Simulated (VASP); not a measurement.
# What spin-orbit coupling changes in Te2Au, part 2 of 2

Aim: run bands, DOS and a relaxation of Te2Au twice, without and with spin-orbit coupling. All runs use PBEsol. Left out of this account: 1 further run (fields: a reference on another mesh). The start is a cell from a database of measured crystal structures.

VASP 6.6.1, plane waves and PAW; the level of theory is named at each step.

Still holding for the runs below: This run has no spin polarisation. Its electron count is odd, so without a moment it is a metal by construction. The k-mesh is coarse for a metal.

So far. Step 4 (Total and projected DOS (PBEsol)): Of the states within 0.3 eV of the Fermi level, the largest shares in the PAW spheres are Te p 40 % and Au d 13 %. The rest lies in smaller channels or between the spheres. Step 5 (Density of states (PBEsol + SOC)): The DOS at the Fermi level goes from 1.58 to 1.59 states/eV/cell, a number that is sensitive to the mesh. The run took 2.9 times the core time, with 34 spinor bands against 24.

## (6) Full relaxation (PBEsol)

This step: PBEsol; plane waves and PAW (Te, Au) (VASP 6.6.1).

Last, the cell itself: ISIF = 3 frees volume, shape and positions, first without the coupling.

INCAR

```
SYSTEM = Te2Au
PREC = Accurate
ENCUT = 400
EDIFF = 1E-06
NELM = 100
ISMEAR = -1
SIGMA = 0.05
LREAL = .FALSE.
ALGO = Normal
GGA = PS
NBANDS = 17
LASPH = .TRUE.
LORBIT = 11
LWAVE = .FALSE.
LCHARG = .FALSE.
KPAR = 4
IBRION = 2
NSW = 60
ISIF = 3
EDIFFG = -0.01
```

POSCAR

```
Te2Au
1.0
    3.5973500000     -2.2073000000      0.0000000000
    3.5973500000      2.2073000000      0.0000000000
   -0.0033627501      0.0000000000      5.0702988849
Te Au
2 1
Direct
    0.6893500000      0.6893500000      0.2883300000
    0.3106500000      0.3106500000      0.7116700000
    0.0000000000      0.0000000000      0.0000000000
```

KPOINTS

```
Automatic mesh
0
Gamma
7 7 5
0 0 0
```

PAW data sets: Te and Au (PBE family, release 64).

Command:

```console
> mpirun -np 4 vasp_std
```

The job ended after 4.8 min (4 MPI ranks of AMD EPYC 7R43, shared host; peak memory 0.8 GiB; 19 min of CPU time).

The run keeps the 4 symmetry operations of its start, so it cannot find a distortion of lower symmetry.

Step by step:

| step | energy less that of the first step (eV) | largest force (eV/Å) | pressure (GPa) | volume (Å³) |
| --- | --- | --- | --- | --- |
| 1 | 0.0000 | 0.1312 | -2.45 | 80.52 |
| 2 | -0.0495 | 0.3420 | 1.60 | 75.80 |
| 3 | -0.0511 | 0.3100 | 0.93 | 76.46 |
| 4 | -0.0696 | 0.2262 | 0.02 | 76.73 |
| 5 | -0.0702 | 0.2177 | -0.13 | 76.78 |
| 6 | -0.0860 | 0.1541 | -0.23 | 76.69 |
| 7 | -0.0944 | 0.0698 | -0.25 | 76.54 |
| 8 | -0.0982 | 0.1202 | 0.43 | 75.97 |
| 9 | -0.0985 | 0.1077 | 0.27 | 76.09 |
| 10 | -0.1000 | 0.0679 | -0.24 | 76.49 |
| 11 | -0.1000 | 0.0669 | -0.31 | 76.51 |
| 12 | -0.1014 | 0.0599 | -0.17 | 76.28 |
| 13 | -0.1019 | 0.0684 | 0.09 | 75.95 |
| 14 | -0.1019 | 0.0644 | 0.03 | 76.02 |
| 15 | -0.1025 | 0.0438 | 0.05 | 76.02 |
| 16 | -0.1030 | 0.0207 | 0.11 | 76.00 |
| 17 | -0.1029 | 0.0022 | -0.23 | 76.30 |
| 18 | -0.1031 | 0.0135 | -0.04 | 76.11 |
| 19 | -0.1031 | 0.0076 | -0.01 | 76.08 |

| cell as run | before | after | change |
| --- | --- | --- | --- |
| a (Å) | 4.221 | 4.151 | -1.7 % |
| b (Å) | 4.221 | 4.151 | -1.7 % |
| c (Å) | 5.070 | 5.106 | +0.7 % |
| α (°) | 90.03 | 89.61 | -0.5 % |
| β (°) | 90.03 | 89.61 | -0.5 % |
| γ (°) | 63.07 | 59.87 | -5.1 % |
| volume (Å³/atom) | 26.84 | 25.36 | -5.5 % |

The atoms that moved most (Å, as changes of fractional coordinates times the final cell):

| atom | dx | dy | dz | length |
| --- | --- | --- | --- | --- |
| Te1 | -0.109 | 0.000 | 0.006 | 0.109 |
| Te2 | 0.109 | 0.000 | -0.006 | 0.109 |

The relaxed structure:

```xyz
3
Lattice="3.5967 -2.0713 0.0151 3.5967 2.0713 0.0151 0.0185 0.0000 5.1063" Properties=species:S:1:pos:R:3 pbc="T T T"
Te    4.8554    0.0000    1.4993
Te    2.3566    0.0000    3.6373
Au    0.0000    0.0000    0.0000
```

This step gave:

```yaml
bands: 17
free_energy_toten: -11.30 eV
energy_at_zero_smearing: -11.29 eV
fermi_energy: 7.895 eV
pressure: -0.01232 GPa
scf_cycles_over_all_ionic_steps: 124
```

It ends with a largest force of 0.008 eV/Å and a pressure of -0.01 GPa.

## (7) Full relaxation (PBEsol + SOC)

This step: PBEsol, spin-orbit coupling; plane waves and PAW (Te, Au) (VASP 6.6.1).

The same relaxation with spinors and spin-orbit coupling.

INCAR, as its differences from that of step 6:

```diff
@@ -10,4 +10,9 @@
 GGA = PS
-NBANDS = 17
+LNONCOLLINEAR = .TRUE.
+MAGMOM = 0 0 0 0 0 0 0 0 0
+NBANDS = 34
+GGA_COMPAT = .FALSE.
 LASPH = .TRUE.
+LSORBIT = .TRUE.
+LMAXMIX = 4
 LORBIT = 11
```

POSCAR is that of step 6.

KPOINTS is that of step 6.

Command:

```console
> mpirun -np 4 vasp_ncl
```

Elapsed: 17 min, on 4 MPI ranks; peak memory 1.7 GiB.

The steps of the relaxation:

| step | energy less that of the first step (eV) | largest force (eV/Å) | pressure (GPa) | volume (Å³) |
| --- | --- | --- | --- | --- |
| 1 | 0.0000 | 0.1143 | -2.44 | 80.52 |
| 2 | -0.0452 | 0.3349 | 1.61 | 75.82 |
| 3 | -0.0472 | 0.2964 | 0.87 | 76.56 |
| 4 | -0.0646 | 0.2361 | 0.05 | 76.76 |
| 5 | -0.0655 | 0.2301 | -0.12 | 76.81 |
| 6 | -0.0813 | 0.1661 | -0.20 | 76.71 |
| 7 | -0.0893 | 0.0883 | -0.19 | 76.56 |
| 8 | -0.0948 | 0.1275 | 0.33 | 76.13 |
| 9 | -0.0949 | 0.1214 | 0.26 | 76.18 |
| 10 | -0.0966 | 0.0750 | -0.34 | 76.63 |
| 11 | -0.0966 | 0.0740 | -0.37 | 76.65 |
| 12 | -0.0983 | 0.0614 | -0.19 | 76.38 |
| 13 | -0.0990 | 0.0581 | 0.06 | 76.05 |
| 14 | -0.0990 | 0.0583 | 0.06 | 76.02 |
| 15 | -0.0996 | 0.0425 | 0.05 | 76.05 |
| 16 | -0.1003 | 0.0141 | -0.03 | 76.14 |
| 17 | -0.1003 | 0.0177 | -0.03 | 76.16 |
| 18 | -0.1003 | 0.0193 | -0.04 | 76.16 |
| 19 | -0.1003 | 0.0150 | 0.06 | 76.05 |
| 20 | -0.1003 | 0.0152 | 0.06 | 76.05 |
| 21 | -0.1004 | 0.0039 | 0.01 | 76.08 |

| cell as run | before | after | change |
| --- | --- | --- | --- |
| a (Å) | 4.221 | 4.144 | -1.8 % |
| b (Å) | 4.221 | 4.144 | -1.8 % |
| c (Å) | 5.070 | 5.116 | +0.9 % |
| α (°) | 90.03 | 89.66 | -0.4 % |
| β (°) | 90.03 | 89.66 | -0.4 % |
| γ (°) | 63.07 | 59.97 | -4.9 % |
| volume (Å³/atom) | 26.84 | 25.36 | -5.5 % |

The atoms that moved most (Å, as changes of fractional coordinates times the final cell):

| atom | dx | dy | dz | length |
| --- | --- | --- | --- | --- |
| Te1 | -0.123 | 0.000 | 0.003 | 0.123 |
| Te2 | 0.123 | 0.000 | -0.003 | 0.123 |

The relaxed structure:

```xyz
3
Lattice="3.5897 -2.0713 0.0133 3.5897 2.0713 0.0133 0.0165 0.0000 5.1162" Properties=species:S:1:pos:R:3 pbc="T T T"
Te    4.8306    0.0000    1.4962
Te    2.3652    0.0000    3.6466
Au    0.0000    0.0000    0.0000
```

Numbers from this step:

- bands: 34
- free energy (TOTEN): -11.80 eV
- energy at zero smearing: -11.80 eV
- Fermi energy: 7.901 eV
- pressure: 0.009277 GPa
- SCF cycles over all ionic steps: 130

On-site spin-orbit energy by atom:

| atom | on-site spin-orbit energy (eV) |
| --- | --- |
| Te1 | -0.220 |
| Te2 | -0.220 |
| Au3 | -0.587 |

The cell ends at 25.36 Å³/atom, under 0.05 % from the run without the coupling. The run took 3.6 times the core time, with 34 spinor bands against 17.

The cell shrank by 5.5 % in volume. From the first step to the last the energy fell by 0.100 eV, and the largest move was 0.12 Å (Te1 and 1 other atom alike).

## (8) Side by side

| quantity | without | with spin-orbit coupling |
| --- | --- | --- |
| gap (eV) | none | none |
| core minutes, bands | 6.3 | 17 |
| DOS at the Fermi level (states/eV/cell) | 1.58 | 1.59 |
| core minutes, DOS | 3.1 | 8.9 |
| relaxed volume (Å³/atom) | 25.36 | 25.36 |
| core minutes, relaxation | 19 | 69 |

## (9) Results

```
gap (eV), without → with                                : none → none
DOS at the Fermi level (states/eV/cell), without → with : 1.58 → 1.59
relaxed volume (Å³/atom), without → with                : 25.36 → 25.36
```

What this shows: Te2Au has no gap with or without spin-orbit coupling. The relaxed volume moves by under 0.05 %. The spinor runs cost 2.8 to 3.6 times as much, on a shared host. The k-sampling is coarse for a metal, so the Fermi level, pressures and the shape of the cell carry errors. With an odd electron count and no spin the cell is a metal by construction.

[Lines on the potential files, build, host, timing and source positions are cut from VASP's logs without a mark.]

[Logs are printed without paths, hosts, clocks, repeated set-up lines and the standing remarks that a program may print on its own settings, such as how far it seeks lower states.]

[Hosts, paths, dates, database ids (printed as entryN), source tags and the programs' standing remarks are cut or masked in the printed files.]

[A measured line is paired with the nearest computed mode of its activity, which favours agreement.]

[In band tables of VASP the shares of atoms and orbitals are scaled to a sum of 1 inside the atoms' spheres.]
